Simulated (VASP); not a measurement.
# ZnNi (Pm-3m) in VASP: further runs

One crystal, ZnNi, is run at these levels: PBEsol+D3+U, PBE+rVV10+U, PBE+D4+U, PBEsol+D4+U; tasks: single point, band structure, phonons, relaxation of cell and atoms.

Everything below comes from runs of VASP 6.6.1. Logs are shortened: lines on timing, memory, paths and dates and some standing lists are left out, and cuts for length are marked.

**1. Starting point**

Symmetry: Pm-3m, No. 221, cubic system. The conventional cell has a = 2.908 Å, b = 2.908 Å, c = 2.908 Å, α = 90.00°, β = 90.00°, γ = 90.00°. Zn (site symmetry m-3m) is surrounded by 8 Ni at 2.52 Å. Ni (site symmetry m-3m) has 8 Zn at 2.52 Å as nearest neighbours.

**2. Single point, PBEsol+D3+U, collinear spin, ferromagnetic start (atoms moved at random, drawn with an rms of 0.15 Å)**

The input, run.py:

```python
from ase.calculators.vasp import Vasp
from ase.dft.bandgap import bandgap
from ase.io import read

atoms = read('ZnNi.cif')
atoms.set_initial_magnetic_moments([0.0, 1.0])
calc = Vasp(
    directory='calc',
    xc='pbesol',
    pp='PBE',
    setups='recommended',
    prec='Accurate',
    encut=520,
    ediff=1e-06,
    ismear=1,
    sigma=0.1,
    lreal=False,
    lasph=True,
    nelm=100,
    algo='Normal',
    isif=2,
    lwave=False,
    lcharg=False,
    ispin=2,
    lorbit=11,
    lmaxmix=4,
    ldautype=2,
    ldauprint=1,
    ivdw=11,
    ldau_luj={'Ni': {'L': 2, 'U': 6.2, 'J': 0}},
    kpts=[9, 9, 9],
    gamma=True,
)
atoms.calc = calc

print('energy (eV):', atoms.get_potential_energy())
print('free energy (eV):', atoms.get_potential_energy(force_consistent=True))
print('forces (eV/A):')
print(atoms.get_forces())
print('stress (eV/A^3, Voigt):', atoms.get_stress())
print('Fermi level (eV):', calc.get_fermi_level())
print('moment (muB):', atoms.get_magnetic_moment())
print('site moments (muB):', atoms.get_magnetic_moments())
gap, top, bottom = bandgap(calc)
print('band gap (eV):', gap, 'from (spin, k, band)', top, 'to', bottom)
```

The input, ZnNi.cif:

```cif
data_ZnNi
_cell_length_a 2.90830000
_cell_length_b 2.90830000
_cell_length_c 2.90830000
_cell_angle_alpha 90.00000000
_cell_angle_beta 90.00000000
_cell_angle_gamma 90.00000000
_space_group_name_H-M_alt 'P1'
_space_group_name_Hall 'P 1'
_space_group_IT_number 1
loop_
_space_group_symop_operation_xyz
'x,y,z'
loop_
_atom_site_label
_atom_site_type_symbol
_atom_site_symmetry_multiplicity
_atom_site_Wyckoff_symbol
_atom_site_fract_x
_atom_site_fract_y
_atom_site_fract_z
_atom_site_occupancy
Zn1 Zn 1 a 0.4677400000 0.4987530000 0.5481860000 1
Ni1 Ni 1 a -0.0115430000 0.0432290000 0.0205100000 1
```

Potentials or basis: VASP PAW PBE potentials, release 64 (Zn, Ni).

Launch:

```sh
$ python run.py
```

Standard output:

```text
energy (eV): -5.0801152300000005
free energy (eV): -5.07996824
forces (eV/A):
[[ 0.27496242  0.55472415 -0.36180911]
 [-0.27496242 -0.55472415  0.36180911]]
stress (eV/A^3, Voigt): [ 0.11324837  0.11668862  0.11406358  0.00734124  0.0036378  -0.00557092]
Fermi level (eV): 5.03276271
moment (muB): 0.2308104
site moments (muB): [-0.013  0.268]
band gap (eV): 0.0 from (spin, k, band) (None, None, None) to (None, None, None)
```

OUTCAR:

```text
ENCUT = 520.000000
   EDIFF = 1.00e-06
   GGA = PS
   PREC = Accurate
   ISIF = 2
   ISMEAR = 1
   ISPIN = 2
   LORBIT = 11
   NELM = 100
   IVDW = 11
   LASPH = .TRUE.
   LREAL = .FALSE.
 IVDW          = 11

 ion  position               nearest neighbor table
   1  0.468  0.499  0.548-   2 2.36   2 2.44   2 2.46   2 2.52   2 2.53   2 2.59   2 2.61   2 2.68

   2  0.988  0.043  0.021-   1 2.36   1 2.44   1 2.46   1 2.52   1 2.53   1 2.59   1 2.61   1 2.68

  LATTYP: Found a simple cubic cell.
 ALAT       =     2.9083000000

  Lattice vectors:

 A1 = (   2.9083000000,   0.0000000000,   0.0000000000)
 A2 = (   0.0000000000,   2.9083000000,   0.0000000000)
 A3 = (   0.0000000000,   0.0000000000,   2.9083000000)

Analysis of symmetry for initial positions (statically):
=====================================================================
 Subroutine PRICEL returns:
 Original cell was already a primitive cell.

 Routine SETGRP: Setting up the symmetry group for a
 simple cubic supercell.

 Subroutine GETGRP returns: Found  1 space group operations
 (whereof  1 operations were pure point group operations)
 out of a pool of 48 trial point group operations.

The static configuration has the point symmetry C_1 .

Analysis of symmetry for dynamics (positions and initial velocities):
=====================================================================
 Subroutine PRICEL returns:
 Original cell was already a primitive cell.

 Routine SETGRP: Setting up the symmetry group for a
 simple cubic supercell.

 Subroutine GETGRP returns: Found  1 space group operations
 (whereof  1 operations were pure point group operations)
 out of a pool of 48 trial point group operations.

The dynamic configuration has the point symmetry C_1 .

Analysis of structural, dynamic, and magnetic symmetry:
=====================================================================
 Subroutine PRICEL returns:
 Original cell was already a primitive cell.

 Routine SETGRP: Setting up the symmetry group for a
 simple cubic supercell.

 Subroutine GETGRP returns: Found  1 space group operations
 (whereof  1 operations were pure point group operations)
 out of a pool of 48 trial point group operations.

The overall configuration has the point symmetry C_1 .

 Subroutine INISYM returns: Found  1 space group operations
 (whereof  1 operations are pure point group operations),
 and found     1 'primitive' translations

----------------------------------------------------------------------------------------

                                     Primitive cell

  volume of cell :      24.5990

  direct lattice vectors                    reciprocal lattice vectors
     2.908300000  0.000000000  0.000000000     0.343843482  0.000000000  0.000000000
     0.000000000  2.908300000  0.000000000     0.000000000  0.343843482  0.000000000
     0.000000000  0.000000000  2.908300000     0.000000000  0.000000000  0.343843482

  length of vectors
     2.908300000  2.908300000  2.908300000     0.343843482  0.343843482  0.343843482

  position of ions in fractional coordinates (direct lattice)
     0.467740000  0.498753000  0.548186000
     0.988457000  0.043229000  0.020510000

  ion indices of the primitive-cell ions
   primitive index   ion index
                 1           1
                 2           2

[... 87 lines left out ...]
   EFERMI_NEDOS =   21; number of points for ismear=-14 and -15
   IALGO  =     38    algorithm
   IMIX   =      4    mixing-type and parameters
     AMIX     =   0.40;   BMIX     =  1.00
     AMIX_MAG =   1.60;   BMIX_MAG =  1.00
  volume/ion in A,a.u.               =      12.30        83.00
  Fermi-wavevector in a.u.,A,eV,Ry     =   1.577284  2.980634 33.848905  2.487824
  Thomas-Fermi vector in A             =   2.677989
   LORBIT       =     11    0 simple, 1 ext, 2 COOP (PROOUT), +10 PAW based schemes
 LDA+U is selected, type is set to LDAUTYPE =  2
   angular momentum for each species LDAUL =    -1    2
   U (eV)           for each species LDAUU =   0.0  6.2
   J (eV)           for each species LDAUJ =   0.0  0.0
   GGA     = PS    functional components
   LHFCALC =     F    Hartree Fock is set to
   AEXX    =    0.0000 exact exchange contribution
   IVDW    =    11    specifies the selected vdW correction
   LEPSILON=     F    determine dielectric tensor
   LRPA    =     F    only Hartree local field effects (RPA)
 spin polarized calculation
 Methfessel and Paxton  Order N= 1 SIGMA  =   0.10
  energy-cutoff  :      520.00
  volume of cell :       24.60
 maximum number of plane-waves:       691
 NGX is ok and might be reduce to    24
   NGX = 11   NGY = 11   NGZ = 11

atom =   2  type =  2  l = 2

 onsite density matrix

spin component  1

  0.9024 -0.0002 -0.0000 -0.0003  0.0000
 -0.0002  0.9024 -0.0000  0.0002  0.0000
 -0.0000 -0.0000  0.9123 -0.0000  0.0001
 -0.0003  0.0002 -0.0000  0.9023 -0.0000
  0.0000  0.0000  0.0001 -0.0000  0.9124

spin component  2

  0.9017 -0.0002 -0.0001 -0.0005 -0.0000
 -0.0002  0.9017 -0.0000  0.0003  0.0001
 -0.0001 -0.0000  0.7806 -0.0000  0.0007
 -0.0005  0.0003 -0.0000  0.9016 -0.0000
 -0.0000  0.0001  0.0007 -0.0000  0.7811

 occupancies and eigenvectors

  o =  0.7802  v =  0.0000  0.0000  0.0000  0.0000  0.0000 -0.0004 -0.0006 -0.8078  0.0000  0.5894      0.0000  0.0000  0.0000  0.0000  0.0000  0.0000  0.0000  0.0000  0.0000  0.0000
  o =  0.7815  v =  0.0000  0.0000  0.0000  0.0000  0.0000  0.0004 -0.0004  0.5894  0.0003  0.8078      0.0000  0.0000  0.0000  0.0000  0.0000  0.0000  0.0000  0.0000  0.0000  0.0000
  o =  0.9012  v =  0.0000  0.0000  0.0000  0.0000  0.0000 -0.5878  0.2678  0.0003 -0.7633  0.0004      0.0000  0.0000  0.0000  0.0000  0.0000  0.0000  0.0000  0.0000  0.0000  0.0000
  o =  0.9015  v =  0.0000  0.0000  0.0000  0.0000  0.0000  0.5585  0.8170 -0.0005 -0.1434  0.0005      0.0000  0.0000  0.0000  0.0000  0.0000  0.0000  0.0000  0.0000  0.0000  0.0000
  o =  0.9020  v = -0.5435  0.2560 -0.0025 -0.7994 -0.0028  0.0000  0.0000  0.0000  0.0000  0.0000      0.0000  0.0000  0.0000  0.0000  0.0000  0.0000  0.0000  0.0000  0.0000  0.0000
  o =  0.9022  v = -0.5882 -0.7956 -0.0042  0.1451  0.0036  0.0000  0.0000  0.0000  0.0000  0.0000      0.0000  0.0000  0.0000  0.0000  0.0000  0.0000  0.0000  0.0000  0.0000  0.0000
  o =  0.9023  v =  0.0000  0.0000  0.0000  0.0000  0.0000 -0.5853  0.5106  0.0001  0.6299  0.0002      0.0000  0.0000  0.0000  0.0000  0.0000  0.0000  0.0000  0.0000  0.0000  0.0000
  o =  0.9028  v = -0.5989  0.5491  0.0001  0.5830 -0.0001  0.0000  0.0000  0.0000  0.0000  0.0000      0.0000  0.0000  0.0000  0.0000  0.0000  0.0000  0.0000  0.0000  0.0000  0.0000
  o =  0.9123  v =  0.0034  0.0044 -0.8172 -0.0004  0.5764  0.0000  0.0000  0.0000  0.0000  0.0000      0.0000  0.0000  0.0000  0.0000  0.0000  0.0000  0.0000  0.0000  0.0000  0.0000
  o =  0.9124  v = -0.0017  0.0014  0.5764 -0.0030  0.8172  0.0000  0.0000  0.0000  0.0000  0.0000      0.0000  0.0000  0.0000  0.0000  0.0000  0.0000  0.0000  0.0000  0.0000  0.0000

 number of electron      22.0000007 magnetization       0.2308104

 Free energy of the ion-electron system (eV)
  ---------------------------------------------------
  ext. energy  EPLUGINS =         0.00000000
  ---------------------------------------------------
  free energy    TOTEN  =        -4.48389863 eV

  energy without entropy =       -4.48433960  energy(sigma->0) =       -4.48404562

 E-fermi :   5.0328     XC(G=0): -12.7060

 val. band max:        4.9831204563   @ k =  -0.3333  -0.4444  -0.2222
 cond. band min:       5.2061466907   @ k =   0.0000  -0.4444   0.4444
 fundamental gap:      0.2230262344
 Fermi energy:         5.0327627132

 spin component 1

 k-point     1 :       0.0000    0.0000    0.0000
  band No.  band energies     occupation
      1      -4.2287      1.00000
      2      -2.2023      1.00000
      3      -2.1877      1.00000
      4      -1.4336      1.00000
      5      -1.3975      1.00000
      6      -1.3944      1.00000
[... 895 lines left out ...]
      5      -1.4773      1.00000
      6      -1.3946      1.00000
[... 8 lines left out ...]
     15      18.6592      0.00000
     16      21.0336      0.00000

 [... further k-points ...]

------------------------ aborting loop because EDIFF is reached ----------------------------------------

 Edisp (eV)   -0.59607

 E8    (eV) :    -0.3507

  FORCE on cell =-STRESS in cart. coord.  units (eV):
  Direction    XX          YY          ZZ          XY          YZ          ZX
  --------------------------------------------------------------------------------------
  -------------------------------------------------------------------------------------
  Total      -2.78580    -2.87042    -2.80585     0.13704    -0.18059    -0.08949
  in kB    -181.44389  -186.95579  -182.75001     8.92560   -11.76196    -5.82841
  external pressure =     -183.72 kB  Pullay stress =        0.00 kB

 VOLUME and BASIS-vectors are now :
 -----------------------------------------------------------------------------
  energy-cutoff  :      520.00
  volume of cell :       24.60
      direct lattice vectors                 reciprocal lattice vectors
     2.908300000  0.000000000  0.000000000     0.343843482  0.000000000  0.000000000
     0.000000000  2.908300000  0.000000000     0.000000000  0.343843482  0.000000000
     0.000000000  0.000000000  2.908300000     0.000000000  0.000000000  0.343843482

 POSITION                                       TOTAL-FORCE (eV/Angst)
 -----------------------------------------------------------------------------------
      1.36033      1.45052      1.59429         0.274962      0.554724     -0.361809
      2.87473      0.12572      0.05965        -0.274962     -0.554724      0.361809
 -----------------------------------------------------------------------------------
    total drift:                                0.000216     -0.000506      0.000802

  FREE ENERGIE OF THE ION-ELECTRON SYSTEM (eV)
  ---------------------------------------------------
  free  energy   TOTEN  =        -5.0799682435 eV

  energy  without entropy=       -5.0804092140  energy(sigma->0) =       -5.08011523

 total charge

# of ion       s       p       d       tot
------------------------------------------
    1        0.604   0.492   9.746  10.842
    2        0.391   0.365   8.763   9.518
--------------------------------------------------
tot          0.995   0.857  18.509  20.361

 magnetization (x)

# of ion       s       p       d       tot
------------------------------------------
    1       -0.002  -0.002  -0.009  -0.013
    2        0.011  -0.008   0.265   0.268
--------------------------------------------------
tot          0.009  -0.010   0.257   0.255
```

INCAR:

```text
ENCUT = 520.000000
SIGMA = 0.100000
EDIFF = 1.00e-06
ALGO = Normal
GGA = PS
PREC = Accurate
ISIF = 2
ISMEAR = 1
ISPIN = 2
LDAUPRINT = 1
LDAUTYPE = 2
LMAXMIX = 4
LORBIT = 11
NELM = 100
IVDW = 11
LASPH = .TRUE.
LCHARG = .FALSE.
LWAVE = .FALSE.
LREAL = .FALSE.
LDAU = .TRUE.
LDAUL = -1 2
LDAUU = 0.000 6.200
LDAUJ = 0.000 0.000
MAGMOM = 1*0.0000 1*1.0000
```

Run time: 3.8 min. Hardware: 1 thread of Intel Xeon Platinum 8259CL at 2.50GHz (Skylake/Cascade Lake), shared host; peak memory 0.35 GiB.

Results:

```
Free energy                                           : -5.0800 eV
Pressure                                              : -18.4 GPa
Largest force                                         : 0.717 eV/Å
Band gap on the k mesh                                : none (metal or under the smearing width)
Net moment                                            : 0.23 μB per cell
Site moments                                          : Zn -0.01; Ni +0.27 μB
Valence electrons inside the program's atomic spheres : Zn 10.84; Ni 9.52
Dispersion energy per atom                            : -0.298 eV
```

Forces in eV/Å, atoms in the order of the input:
```
Zn   0.275  0.555 -0.362
Ni  -0.275 -0.555  0.362
```

Eigenvalues of the final occupation matrices:
| site | spin | trace | eigenvalues |
| --- | --- | --- | --- |
| site 2 d | 1 | 4.53 | 0.90 0.90 0.90 0.91 0.91 |
| site 2 d | 2 | 4.27 | 0.78 0.78 0.90 0.90 0.90 |

Caveat: the PAW data sets were made with another functional, which shifts forces and pressure a little; pairwise dispersion overbinds metals, which lowers pressure and volume; the U is typed as a test and isn't derived for this compound. The state reached can hang on the start; a lower one may exist.

(Part 1 of 3 ends here.)
